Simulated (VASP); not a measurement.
# Li2BiO3 (Cmmm) in VASP: single point with r2SCAN

Aim: the single point of Li2BiO3 with r2SCAN.

Everything below comes from runs of VASP 6.6.1. Logs are shortened: lines on timing, memory, paths and dates and some standing lists are left out, and cuts for length are marked.

**1. The cell of the first run**

It takes space group Cmmm (No. 65, orthorhombic). The conventional cell has a = 4.373 Å, b = 9.754 Å, c = 3.439 Å, α = 90.00°, β = 90.00°, γ = 90.00°. Li (site symmetry m2m) has 5 O at 1.91 to 2.31 Å within 2.5 Å. Within 2.9 Å of Bi (site symmetry mmm) lie 6 O at 2.19 to 2.24 Å. O (site symmetry m2m) has 3 Li at 1.91 to 2.19 Å and 2 Bi at 2.24 Å within 2.5 Å. Within 2.9 Å of O (site symmetry mmm) lie 2 Bi at 2.19 Å and 4 Li at 2.31 Å.

**2. Single point, r2SCAN**

POSCAR

```
Li2BiO3
1.0
    2.1865715814     -4.8771834838      0.0000000000
    2.1865715814      4.8771834838      0.0000000000
    0.0000000000      0.0000000000      3.4388023685
Li Bi O
2 1 3
Direct
    0.6574180734      0.3425819266      0.5000000000
    0.3425819266      0.6574180734      0.5000000000
    0.0000000000      0.0000000000      0.0000000000
    0.1469820112      0.8530179888      0.5000000000
    0.8530179888      0.1469820112      0.5000000000
    0.5000000000      0.5000000000      0.0000000000
```

INCAR.step1

```
SYSTEM = Li2BiO3
  PREC = Accurate
  ENCUT = 520
  ISMEAR = 0
  SIGMA = 0.1
  LREAL = .FALSE.
  LASPH = .TRUE.
  NELM = 60
  NBANDS = 28
  GGA = PE
  ALGO = Normal
  EDIFF = 1E-4
  LWAVE = .TRUE.
  LCHARG = .FALSE.
```

INCAR.step2

```
SYSTEM = Li2BiO3
  PREC = Accurate
  ENCUT = 520
  EDIFF = 1E-6
  ISMEAR = 0
  SIGMA = 0.1
  LREAL = .FALSE.
  LASPH = .TRUE.
  NELM = 60
  ALGO = Normal
  ISIF = 2
  LWAVE = .FALSE.
  LCHARG = .FALSE.
  METAGGA = R2SCAN
  LMIXTAU = .TRUE.
  NBANDS = 28
  ISTART = 1
```

KPOINTS

```
Automatic mesh
0
G
  10 10 12
  0 0 0
```

Potentials or basis: VASP PAW PBE potentials, release 64 (Li_sv, Bi_d, O).

Run with:

```sh
$ cat potpaw_PBE.64/Li_sv/POTCAR potpaw_PBE.64/Bi_d/POTCAR potpaw_PBE.64/O/POTCAR > POTCAR
$ cp INCAR.step1 INCAR
$ mpirun -np 1 vasp_std > vasp.out
$ cp INCAR.step2 INCAR
$ mpirun -np 1 vasp_std > vasp.out
```

OUTCAR:

```text
SYSTEM = Li2BiO3
   PREC = Accurate
   ENCUT = 520
   EDIFF = 1E-6
   ISMEAR = 0
   LREAL = .FALSE.
   LASPH = .TRUE.
   NELM = 60
   ISIF = 2
   METAGGA = R2SCAN
   ISTART = 1

 ion  position               nearest neighbor table
   1  0.657  0.343  0.500-   5 1.91   4 2.19   4 2.19   3 3.18   3 3.18   3 3.18   3 3.18
   2  0.343  0.657  0.500-   4 1.91   5 2.19   5 2.19   3 3.18   3 3.18   3 3.18   3 3.18
   3  0.000  0.000  0.000-   6 2.19   6 2.19   4 2.24   4 2.24   5 2.24   5 2.24   2 3.18   2 3.18
                             1 3.18   1 3.18   1 3.18   2 3.18   2 3.18   1 3.18
   4  0.147  0.853  0.500-   2 1.91   1 2.19   1 2.19   3 2.24   3 2.24
   5  0.853  0.147  0.500-   1 1.91   2 2.19   2 2.19   3 2.24   3 2.24
   6  0.500  0.500  0.000-   3 2.19   3 2.19

  LATTYP: Found a base centered orthorhombic cell.
 ALAT       =     4.3731431628
 B/A-ratio  =     2.2305162682
 C/A-ratio  =     0.7863457107

  Lattice vectors:

 A1 = (   2.1865715814,  -4.8771834838,   0.0000000000)
 A2 = (   2.1865715814,   4.8771834838,   0.0000000000)
 A3 = (   0.0000000000,   0.0000000000,   3.4388023685)

Analysis of symmetry for initial positions (statically):
=====================================================================
 Subroutine PRICEL returns:
 Original cell was already a primitive cell.

 Routine SETGRP: Setting up the symmetry group for a
 base centered orthorhombic supercell.

 Subroutine GETGRP returns: Found  8 space group operations
 (whereof  8 operations were pure point group operations)
 out of a pool of  8 trial point group operations.

The static configuration has the point symmetry D_2h.

Analysis of symmetry for dynamics (positions and initial velocities):
=====================================================================
 Subroutine PRICEL returns:
 Original cell was already a primitive cell.

 Routine SETGRP: Setting up the symmetry group for a
 base centered orthorhombic supercell.

 Subroutine GETGRP returns: Found  8 space group operations
 (whereof  8 operations were pure point group operations)
 out of a pool of  8 trial point group operations.

The dynamic configuration has the point symmetry D_2h.

 Subroutine INISYM returns: Found  8 space group operations
 (whereof  8 operations are pure point group operations),
 and found     1 'primitive' translations

----------------------------------------------------------------------------------------

                                     Primitive cell

  volume of cell :      73.3449

  direct lattice vectors                    reciprocal lattice vectors
     2.186571581 -4.877183484  0.000000000     0.228668480 -0.102518185  0.000000000
     2.186571581  4.877183484  0.000000000     0.228668480  0.102518185  0.000000000
     0.000000000  0.000000000  3.438802369     0.000000000  0.000000000  0.290798916

  length of vectors
     5.344905426  5.344905426  3.438802369     0.250597789  0.250597789  0.290798916

  position of ions in fractional coordinates (direct lattice)
     0.657418073  0.342581927  0.500000000
     0.342581927  0.657418073  0.500000000
     0.000000000  0.000000000  0.000000000
     0.146982011  0.853017989  0.500000000
     0.853017989  0.146982011  0.500000000
     0.500000000  0.500000000  0.000000000

  ion indices of the primitive-cell ions
   primitive index   ion index
                 1           1
                 2           2
                 3           3
                 4           4
                 5           5
                 6           6

----------------------------------------------------------------------------------------

 KPOINTS: Automatic mesh

Automatic generation of k-mesh.
 Grid dimensions read from file:
 generate k-points for:   10   10   12

 Generating k-lattice:

  Cartesian coordinates                     Fractional coordinates (reciprocal lattice)
     0.022866848 -0.010251819  0.000000000     0.100000000  0.000000000  0.000000000
     0.022866848  0.010251819  0.000000000     0.000000000  0.100000000  0.000000000
     0.000000000  0.000000000  0.024233243     0.000000000  0.000000000  0.083333333

  Length of vectors
     0.025059779  0.025059779  0.024233243

  Shift w.r.t. Gamma in fractional coordinates (k-lattice)
     0.000000000  0.000000000  0.000000000

 Subroutine IBZKPT returns following result:
 ===========================================

 Found    217 irreducible k-points:

 Following reciprocal coordinates:
            Coordinates               Weight
  0.000000  0.000000  0.000000      1.000000
  0.100000 -0.000000  0.000000      4.000000
  0.200000 -0.000000  0.000000      4.000000
  0.300000  0.000000  0.000000      4.000000
  0.400000  0.000000  0.000000      4.000000
  0.500000  0.000000  0.000000      2.000000
[... 16 lines left out ...]
  0.300000  0.300000  0.000000      2.000000
  0.400000  0.300000  0.000000      4.000000
 [... further k-points ...]
   k-points           NKPTS =    217   k-points in BZ     NKDIM =    217   number of bands    NBANDS=     28
   number of dos      NEDOS =    301   number of ions     NIONS =      6
   total plane-waves  NPLWV =  44800
   dimension x,y,z NGX =    40 NGY =   40 NGZ =   28
   dimension x,y,z NGXF=    80 NGYF=   80 NGZF=   56
   ions per type =               2   1   3
   NGX,Y,Z   is equivalent  to a cutoff of  12.44, 12.44, 13.54 a.u.
   NGXF,Y,Z  is equivalent  to a cutoff of  24.88, 24.88, 27.07 a.u.
 SYSTEM =  Li2BiO3
   PREC   = accura    normal or accurate (medium, high low for compatibility)
   ISTART =      1    job   : 0-new  1-cont  2-samecut
   ICHARG =      0    charge: 1-file 2-atom 10-const
   ISPIN  =      1    spin polarized calculation?
   LNONCOLLINEAR =      F non collinear calculations
   LSORBIT =      F    spin-orbit coupling
   LASPH  =      T    aspherical Exc in radial PAW
   ENCUT  =  520.0 eV  38.22 Ry    6.18 a.u.   9.94  9.94  6.39*2*pi/ulx,y,z
   NELM   =     60;   NELMIN=  2; NELMDL=  0     # of ELM steps
   EDIFF  = 0.1E-05   stopping-criterion for ELM
   LREAL  =      F    real-space projection
   EDIFFG = 0.1E-04   stopping-criterion for IOM
   NSW    =      0    number of steps for IOM
   IBRION =     -1    ionic relax: 0-MD 1-quasi-New 2-CG
   NFREE  =      0    steps in history (QN), initial steepest desc. (CG)
   ISIF   =      2    stress and relaxation
   ISYM   =      2    0-nonsym 1-usesym 2-fastsym
   POTIM  = 0.5000    time-step for ionic-motion
   TEBEG  =    0.0;   TEEND  =   0.0 temperature during run
   PSTRESS=    0.0 pullay stress
   NELECT =      39.0000    total number of electrons
   NUPDOWN=      -1.0000    fix difference up-down
   EMIN   =  10.00;   EMAX   =-10.00  energy-range for DOS
   EFERMI =   0.00;   METHOD = LEGACY
   ISMEAR =     0;   SIGMA  =   0.10  broadening in eV -4-tet -1-fermi 0-gaus
   EFERMI_NEDOS =   21; number of points for ismear=-14 and -15
   IALGO  =     38    algorithm
   IMIX   =      4    mixing-type and parameters
     AMIX     =   0.40;   BMIX     =  1.00
     AMIX_MAG =   1.60;   BMIX_MAG =  1.00
  volume/ion in A,a.u.               =      12.22        82.49
  Fermi-wavevector in a.u.,A,eV,Ry     =   1.326294  2.506332 23.933395  1.759055
  Thomas-Fermi vector in A             =   2.455691
   LORBIT       =      0    0 simple, 1 ext, 2 COOP (PROOUT), +10 PAW based schemes
   METAGGA = R2SCAN    functional components
   LHFCALC =     F    Hartree Fock is set to
   AEXX    =    0.0000 exact exchange contribution
   IVDW    =     0    specifies the selected vdW correction
   LEPSILON=     F    determine dielectric tensor
   LRPA    =     F    only Hartree local field effects (RPA)
 non-spin polarized calculation
 Gauss-broadening in eV      SIGMA  =   0.10
  energy-cutoff  :      520.00
  volume of cell :       73.34
 maximum number of plane-waves:      2000
   NGX = 19   NGY = 19   NGZ = 13

 number of electron      38.9999981 magnetization

 Free energy of the ion-electron system (eV)
  ---------------------------------------------------
  ext. energy  EPLUGINS =         0.00000000
  ---------------------------------------------------
  free energy    TOTEN  =       -90.88408372 eV

  energy without entropy =      -90.87840624  energy(sigma->0) =      -90.88124498

 E-fermi :   4.5704     XC(G=0): -10.5107

 val. band max:        4.5603352291   @ k =  -0.3000   0.1000   0.5000
 cond. band min:       4.5714600572   @ k =  -0.3000   0.1000   0.4167
 fundamental gap:      0.0111248281
 Fermi energy:         4.5704075327

 k-point     1 :       0.0000    0.0000    0.0000
  band No.  band energies     occupation
      1     -41.6609      2.00000
      2     -41.6410      2.00000
      3     -19.5375      2.00000
      4     -19.0412      2.00000
      5     -18.9832      2.00000
      6     -18.9825      2.00000
[... 20 lines left out ...]
     27      15.7834      0.00000
     28      17.3048      0.00000

 k-point     2 :       0.1000   -0.0000    0.0000
  band No.  band energies     occupation
      1     -41.6603      2.00000
      2     -41.6414      2.00000
      3     -19.5145      2.00000
      4     -19.0402      2.00000
      5     -18.9834      2.00000
      6     -18.9832      2.00000
[... 20 lines left out ...]
     27      15.9070      0.00000
     28      17.1448      0.00000

 k-point     3 :       0.2000   -0.0000    0.0000
  band No.  band energies     occupation
      1     -41.6589      2.00000
      2     -41.6427      2.00000
      3     -19.4535      2.00000
      4     -19.0369      2.00000
      5     -18.9859      2.00000
      6     -18.9832      2.00000
[... 616 lines left out ...]
      3     -19.3149      2.00000
      4     -19.0239      2.00000
      5     -18.9913      2.00000
      6     -18.9833      2.00000
[... 20 lines left out ...]
     27      15.8262      0.00000
     28      15.8811      0.00000

 k-point    24 :       0.4000    0.3000    0.0000
  band No.  band energies     occupation
      1     -41.6542      2.00000
      2     -41.6474      2.00000
      3     -19.3755      2.00000
      4     -19.0309      2.00000
      5     -18.9886      2.00000
      6     -18.9834      2.00000
[... 20 lines left out ...]
     27      15.8227      0.00000
     28      16.0285      0.00000

 [... further k-points ...]

------------------------ aborting loop because EDIFF is reached ----------------------------------------

  FORCE on cell =-STRESS in cart. coord.  units (eV):
  Direction    XX          YY          ZZ          XY          YZ          ZX
  --------------------------------------------------------------------------------------
  -------------------------------------------------------------------------------------
  Total        0.0611793      0.0891924      0.1837097      0.0000000      0.0000000      0.0000000
  in kB        1.3364273      1.9483567      4.0130328      0.0000000      0.0000000      0.0000000
  external PRESSURE =       2.4326056 kB  Pullay stress =       0.0000000 kB

 VOLUME and BASIS-vectors are now :
 -----------------------------------------------------------------------------
  energy-cutoff  :      520.00
  volume of cell :       73.34
      direct lattice vectors                 reciprocal lattice vectors
     2.186571581 -4.877183484  0.000000000     0.228668480 -0.102518185  0.000000000
     2.186571581  4.877183484  0.000000000     0.228668480  0.102518185  0.000000000
     0.000000000  0.000000000  3.438802369     0.000000000  0.000000000  0.290798916

 POSITION                                       TOTAL-FORCE (eV/Angst)
 -----------------------------------------------------------------------------------
      2.18657     -1.53551      1.71940         0.000000     -0.056919     -0.000000
      2.18657      1.53551      1.71940         0.000000      0.056919     -0.000000
      0.00000      0.00000      0.00000         0.000000      0.000000     -0.000000
      2.18657      3.44347      1.71940         0.000000     -0.052243      0.000000
      2.18657     -3.44347      1.71940         0.000000      0.052243     -0.000000
      2.18657      0.00000      0.00000         0.000000      0.000000     -0.000000
 -----------------------------------------------------------------------------------
    total drift:                                0.000000      0.000000     -0.000000

  FREE ENERGIE OF THE ION-ELECTRON SYSTEM (eV)
  ---------------------------------------------------
  free  energy   TOTEN  =       -90.8840837151 eV

  energy  without entropy=      -90.8784062359  energy(sigma->0) =      -90.88124498
```

Run time: 14 min. Hardware: 1 thread of Intel Xeon 6975P-C (Granite Rapids), shared host; peak memory 0.51 GiB.

What came out:

| Quantity | Value |
| --- | --- |
| Free energy | -90.8841 eV |
| Largest force | 0.057 eV/Å |

Forces in eV/Å, atoms in the order of the input:
```
Li   0.000 -0.057  0.000
Li   0.000  0.057  0.000
Bi   0.000  0.000  0.000
O    0.000 -0.052  0.000
O    0.000  0.052  0.000
O    0.000  0.000  0.000
```

Levels at points of the mesh, in eV from the Fermi level:
| k point | band 16 | band 17 | band 18 | band 19 | band 20 | band 21 | band 22 | band 23 | band 24 | band 25 |
| --- | --- | --- | --- | --- | --- | --- | --- | --- | --- | --- |
| (0.00, 0.00, 0.00) | -2.65 | -2.47 | -2.45 | -2.41 | -2.14 | 4.42 | 5.64 | 7.65 | 8.12 | 8.39 |
| (0.50, 0.00, 0.00) | -2.94 | -2.91 | -2.55 | -2.09 | 0.57 | 2.65 | 4.45 | 7.52 | 7.80 | 8.32 |
| (0.50, 0.50, 0.00) | -3.38 | -2.77 | -2.66 | -2.53 | -1.06 | 2.98 | 6.96 | 8.02 | 8.49 | 9.73 |
| (0.00, 0.00, 0.50) | -3.56 | -3.11 | -2.77 | -2.05 | -0.58 | 5.41 | 6.20 | 7.45 | 8.19 | 8.89 |
| (0.50, 0.00, 0.50) | -2.84 | -2.79 | -2.74 | -1.91 | 1.52 | 3.57 | 5.32 | 6.63 | 6.90 | 7.91 |
| (0.50, 0.50, 0.50) | -3.43 | -2.93 | -2.91 | -2.49 | 0.10 | 6.18 | 6.71 | 7.29 | 8.47 | 8.70 |

Caveat: the cutoff is under 1.25 times the usual one of these potentials, so pressure, stress and relaxed cells hold a basis-set (Pulay) error; the PAW data sets were made with another functional, which shifts forces and pressure a little; spin-orbit coupling is left out, which moves the levels of the heavy elements; an odd number of electrons without spin polarisation forces a metal; a magnetic or distorted state may lie lower.
